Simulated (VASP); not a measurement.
# LuNi3 (Pm-3m) in VASP: notebook

Runs on LuNi3. Level: PBEsol. Tasks: single point.

Program: VASP 6.6.1. These are calculated values, not measurements. Logs are shortened: lines on timing, memory, paths and dates and some standing lists are left out, and cuts for length are marked.

### 1 The structure

It takes space group Pm-3m (No. 221, cubic). Conventional cell: a = 3.790 Å, b = 3.790 Å, c = 3.790 Å, α = 90.00°, β = 90.00°, γ = 90.00°. Lu (site symmetry m-3m) has 12 Ni at 2.68 Å as nearest neighbours. Ni (site symmetry 4/mmm) is surrounded by 4 Lu at 2.68 Å and 8 Ni at 2.68 Å.

The cell comes from a database or a generator and needn't be the stable form of this composition.

### 2 Single point, PBEsol, collinear spin, typed start

INCAR reads:

```
SYSTEM = LuNi3
ALGO = Normal ; EDIFF = 1E-6
ENCUT = 520 ; GGA = PS
ISIF = 2 ; ISMEAR = -1
ISPIN = 2 ; LASPH = .TRUE.
LCHARG = .TRUE. ; LELF = .TRUE.
LMAXMIX = 4 ; LORBIT = 11
LREAL = .FALSE. ; LVHAR = .TRUE.
LWAVE = .FALSE. ; MAGMOM = 0 1.5 1.5 1.5
NBANDS = 40 ; NELM = 150
PREC = Accurate ; SIGMA = 0.25
```

KPOINTS reads:

```
k-points
0
G
  6 6 6
  0 0 0
```

POSCAR reads:

```
LuNi3
1.0
    3.7901400000      0.0000000000      0.0000000000
    0.0000000000      3.7901400000      0.0000000000
    0.0000000000      0.0000000000      3.7901400000
Lu Ni
1 3
Direct
    0.0000000000      0.0000000000      0.0000000000
    0.0000000000      0.5000000000      0.5000000000
    0.5000000000      0.0000000000      0.5000000000
    0.5000000000      0.5000000000      0.0000000000
```

Potentials or basis: VASP PAW PBE potentials, release 64 (Lu, Ni).

Launch:

```
> cat potpaw_PBE.64/Lu/POTCAR potpaw_PBE.64/Ni/POTCAR > POTCAR
> mpirun -np 1 vasp_std > vasp.out
```

OUTCAR:

```text
SYSTEM = LuNi3
   EDIFF = 1E-6
   ENCUT = 520
   GGA = PS
   ISIF = 2
   ISMEAR = -1
   ISPIN = 2
   LASPH = .TRUE.
   LORBIT = 11
   LREAL = .FALSE.
   NELM = 150
   PREC = Accurate

 ion  position               nearest neighbor table
   1  0.000  0.000  0.000-   2 2.68   3 2.68   4 2.68   2 2.68   3 2.68   2 2.68   4 2.68   2 2.68
                             3 2.68   4 2.68   3 2.68   4 2.68
   2  0.000  0.500  0.500-   1 2.68   3 2.68   4 2.68   1 2.68   4 2.68   1 2.68   3 2.68   1 2.68
                             3 2.68   4 2.68   4 2.68   3 2.68
   3  0.500  0.000  0.500-   1 2.68   2 2.68   4 2.68   1 2.68   4 2.68   2 2.68   4 2.68   4 2.68
                             1 2.68   2 2.68   1 2.68   2 2.68
   4  0.500  0.500  0.000-   1 2.68   2 2.68   3 2.68   2 2.68   3 2.68   1 2.68   3 2.68   3 2.68
                             1 2.68   2 2.68   2 2.68   1 2.68

  LATTYP: Found a simple cubic cell.
 ALAT       =     3.7901400000

  Lattice vectors:

 A1 = (   3.7901400000,   0.0000000000,   0.0000000000)
 A2 = (   0.0000000000,   3.7901400000,   0.0000000000)
 A3 = (   0.0000000000,   0.0000000000,   3.7901400000)

Analysis of symmetry for initial positions (statically):
=====================================================================
 Subroutine PRICEL returns:
 Original cell was already a primitive cell.

 Routine SETGRP: Setting up the symmetry group for a
 simple cubic supercell.

 Subroutine GETGRP returns: Found 48 space group operations
 (whereof 48 operations were pure point group operations)
 out of a pool of 48 trial point group operations.

The static configuration has the point symmetry O_h .

Analysis of symmetry for dynamics (positions and initial velocities):
=====================================================================
 Subroutine PRICEL returns:
 Original cell was already a primitive cell.

 Routine SETGRP: Setting up the symmetry group for a
 simple cubic supercell.

 Subroutine GETGRP returns: Found 48 space group operations
 (whereof 48 operations were pure point group operations)
 out of a pool of 48 trial point group operations.

The dynamic configuration has the point symmetry O_h .

Analysis of structural, dynamic, and magnetic symmetry:
=====================================================================
 Subroutine PRICEL returns:
 Original cell was already a primitive cell.

 Routine SETGRP: Setting up the symmetry group for a
 simple cubic supercell.

 Subroutine GETGRP returns: Found 48 space group operations
 (whereof 48 operations were pure point group operations)
 out of a pool of 48 trial point group operations.

The overall configuration has the point symmetry O_h .

 Subroutine INISYM returns: Found 48 space group operations
 (whereof 48 operations are pure point group operations),
 and found     1 'primitive' translations

----------------------------------------------------------------------------------------

                                     Primitive cell

  volume of cell :      54.4460

  direct lattice vectors                    reciprocal lattice vectors
     3.790140000  0.000000000  0.000000000     0.263842497  0.000000000  0.000000000
     0.000000000  3.790140000  0.000000000     0.000000000  0.263842497  0.000000000
     0.000000000  0.000000000  3.790140000     0.000000000  0.000000000  0.263842497

  length of vectors
     3.790140000  3.790140000  3.790140000     0.263842497  0.263842497  0.263842497

  position of ions in fractional coordinates (direct lattice)
     0.000000000  0.000000000  0.000000000
     0.000000000  0.500000000  0.500000000
     0.500000000  0.000000000  0.500000000
     0.500000000  0.500000000  0.000000000

  ion indices of the primitive-cell ions
   primitive index   ion index
                 1           1
                 2           2
                 3           3
                 4           4

----------------------------------------------------------------------------------------

 KPOINTS: k-points

[... 24 lines left out ...]
  0.000000  0.000000  0.000000      1.000000
  0.166667  0.000000  0.000000      6.000000
  0.333333  0.000000  0.000000      6.000000
  0.500000  0.000000  0.000000      3.000000
  0.166667  0.166667  0.000000     12.000000
  0.333333  0.166667  0.000000     24.000000
[... 12 lines left out ...]
  0.500000  0.500000  0.333333      6.000000
  0.500000  0.500000  0.500000      1.000000
   k-points           NKPTS =     20   k-points in BZ     NKDIM =     20   number of bands    NBANDS=     40
   number of dos      NEDOS =    301   number of ions     NIONS =      4
   total plane-waves  NPLWV =  21952
   dimension x,y,z NGX =    28 NGY =   28 NGZ =   28
   dimension x,y,z NGXF=    56 NGYF=   56 NGZF=   56
   ions per type =               1   3
   NGX,Y,Z   is equivalent  to a cutoff of  12.28, 12.28, 12.28 a.u.
   NGXF,Y,Z  is equivalent  to a cutoff of  24.56, 24.56, 24.56 a.u.
 SYSTEM =  LuNi3
   PREC   = accura    normal or accurate (medium, high low for compatibility)
   ISTART =      0    job   : 0-new  1-cont  2-samecut
   ICHARG =      2    charge: 1-file 2-atom 10-const
   ISPIN  =      2    spin polarized calculation?
   LNONCOLLINEAR =      F non collinear calculations
   LSORBIT =      F    spin-orbit coupling
   LASPH  =      T    aspherical Exc in radial PAW
   ENCUT  =  520.0 eV  38.22 Ry    6.18 a.u.   7.05  7.05  7.05*2*pi/ulx,y,z
   NELM   =    150;   NELMIN=  2; NELMDL= -5     # of ELM steps
   EDIFF  = 0.1E-05   stopping-criterion for ELM
   LREAL  =      F    real-space projection
   EDIFFG = 0.1E-04   stopping-criterion for IOM
   NSW    =      0    number of steps for IOM
   IBRION =     -1    ionic relax: 0-MD 1-quasi-New 2-CG
   NFREE  =      0    steps in history (QN), initial steepest desc. (CG)
   ISIF   =      2    stress and relaxation
   ISYM   =      2    0-nonsym 1-usesym 2-fastsym
   POTIM  = 0.5000    time-step for ionic-motion
   TEBEG  =    0.0;   TEEND  =   0.0 temperature during run
   PSTRESS=    0.0 pullay stress
   NELECT =      55.0000    total number of electrons
   NUPDOWN=      -1.0000    fix difference up-down
   EMIN   =  10.00;   EMAX   =-10.00  energy-range for DOS
   EFERMI =   0.00;   METHOD = LEGACY
   ISMEAR =    -1;   SIGMA  =   0.25  broadening in eV -4-tet -1-fermi 0-gaus
   EFERMI_NEDOS =   21; number of points for ismear=-14 and -15
   IALGO  =     38    algorithm
   IMIX   =      4    mixing-type and parameters
     AMIX     =   0.40;   BMIX     =  1.00
     AMIX_MAG =   1.60;   BMIX_MAG =  1.00
  volume/ion in A,a.u.               =      13.61        91.85
  Fermi-wavevector in a.u.,A,eV,Ry     =   1.642633  3.104126 36.711816  2.698242
  Thomas-Fermi vector in A             =   2.732902
   LORBIT       =     11    0 simple, 1 ext, 2 COOP (PROOUT), +10 PAW based schemes
   GGA     = PS    functional components
   LHFCALC =     F    Hartree Fock is set to
   AEXX    =    0.0000 exact exchange contribution
   IVDW    =     0    specifies the selected vdW correction
   LEPSILON=     F    determine dielectric tensor
   LRPA    =     F    only Hartree local field effects (RPA)
 spin polarized calculation
  energy-cutoff  :      520.00
  volume of cell :       54.45
 maximum number of plane-waves:      1492
   NGX = 15   NGY = 15   NGZ = 15

 number of electron      55.0000061 magnetization      -0.0029944

 number of electron      55.0000061 magnetization       0.0000138

 Free energy of the ion-electron system (eV)
  ---------------------------------------------------
  ext. energy  EPLUGINS =         0.00000000
  ---------------------------------------------------
  free energy    TOTEN  =       -24.93364562 eV

  energy without entropy =      -24.31726004  energy(sigma->0) =      -24.62545283

 E-fermi :   6.4579     XC(G=0): -12.9807

 val. band max:        6.3202588437   @ k =   0.3333   0.3333   0.3333
 cond. band min:       6.7580123734   @ k =   0.5000   0.5000   0.3333
 fundamental gap:      0.4377535297
 Fermi energy:         6.4579255219

 spin component 1

 k-point     1 :       0.0000    0.0000    0.0000
  band No.  band energies     occupation
      1     -48.4358      1.00000
      2     -19.1889      1.00000
      3     -19.1889      1.00000
      4     -19.1889      1.00000
      5      -1.3966      1.00000
      6       2.4524      1.00000
[... 829 lines left out ...]
     38      17.9685      0.00000
     39      17.9685      0.00000
 Fermi energy:         6.4579255219

 spin component 2

 k-point     1 :       0.0000    0.0000    0.0000
  band No.  band energies     occupation
      1     -48.4358      1.00000
      2     -19.1889      1.00000
      3     -19.1889      1.00000
      4     -19.1889      1.00000
      5      -1.3966      1.00000
      6       2.4524      1.00000
[... 829 lines left out ...]
     38      17.9685      0.00000
     39      17.9685      0.00000
 [bands above 39 left out]

------------------------ aborting loop because EDIFF is reached ----------------------------------------

  FORCE on cell =-STRESS in cart. coord.  units (eV):
  Direction    XX          YY          ZZ          XY          YZ          ZX
  --------------------------------------------------------------------------------------
  -------------------------------------------------------------------------------------
  Total       -1.2907247     -1.2907247     -1.2907247     -0.0000000      0.0000000     -0.0000000
  in kB      -37.9820541    -37.9820541    -37.9820541     -0.0000000      0.0000000     -0.0000000
  external PRESSURE =     -37.9820541 kB  Pullay stress =       0.0000000 kB

 VOLUME and BASIS-vectors are now :
 -----------------------------------------------------------------------------
  energy-cutoff  :      520.00
  volume of cell :       54.45
      direct lattice vectors                 reciprocal lattice vectors
     3.790140000  0.000000000  0.000000000     0.263842497  0.000000000  0.000000000
     0.000000000  3.790140000  0.000000000     0.000000000  0.263842497  0.000000000
     0.000000000  0.000000000  3.790140000     0.000000000  0.000000000  0.263842497

 POSITION                                       TOTAL-FORCE (eV/Angst)
 -----------------------------------------------------------------------------------
      0.00000      0.00000      0.00000         0.000000      0.000000      0.000000
      0.00000      1.89507      1.89507         0.000000      0.000000      0.000000
      1.89507      0.00000      1.89507         0.000000      0.000000      0.000000
      1.89507      1.89507      0.00000         0.000000      0.000000      0.000000
 -----------------------------------------------------------------------------------
    total drift:                                0.000000      0.000000      0.000000

  FREE ENERGIE OF THE ION-ELECTRON SYSTEM (eV)
  ---------------------------------------------------
  free  energy   TOTEN  =       -24.9336456228 eV

  energy  without entropy=      -24.3172600355  energy(sigma->0) =      -24.62545283

 total charge

# of ion       s       p       d       f       tot
--------------------------------------------------
    1        2.368   6.124   1.113  14.041  23.646
    2        0.496   0.392   8.373   0.000   9.261
    3        0.496   0.392   8.373   0.000   9.261
    4        0.496   0.392   8.373   0.000   9.261
--------------------------------------------------
tot          3.856   7.300  26.232  14.041  51.428

 magnetization (x)

# of ion       s       p       d       f       tot
--------------------------------------------------
    1       -0.000  -0.000  -0.000  -0.000  -0.000
    2       -0.000  -0.000   0.000   0.000   0.000
    3       -0.000  -0.000   0.000   0.000   0.000
    4       -0.000  -0.000   0.000   0.000   0.000
--------------------------------------------------
tot         -0.000  -0.000   0.000  -0.000   0.000
```

Wall time 1.7 min (1 thread of Intel Xeon 6975P-C, shared host); peak memory 0.22 GiB.

Results:

| Property | Result |
| --- | --- |
| Free energy | -24.9336 eV |
| Pressure | -3.8 GPa |
| Band gap on the k mesh | none (metal or under the smearing width) |
| Net moment | 0.00 μB per cell |
| Valence electrons inside the program's atomic spheres | Lu 23.65; Ni 9.26 |

Caveat: the starting moments collapsed, and a magnetic state may lie lower; the PAW data sets were made with another functional, which shifts forces and pressure a little; spin-orbit coupling is left out, which moves the levels of the heavy elements.

[end of part 1 of 2]
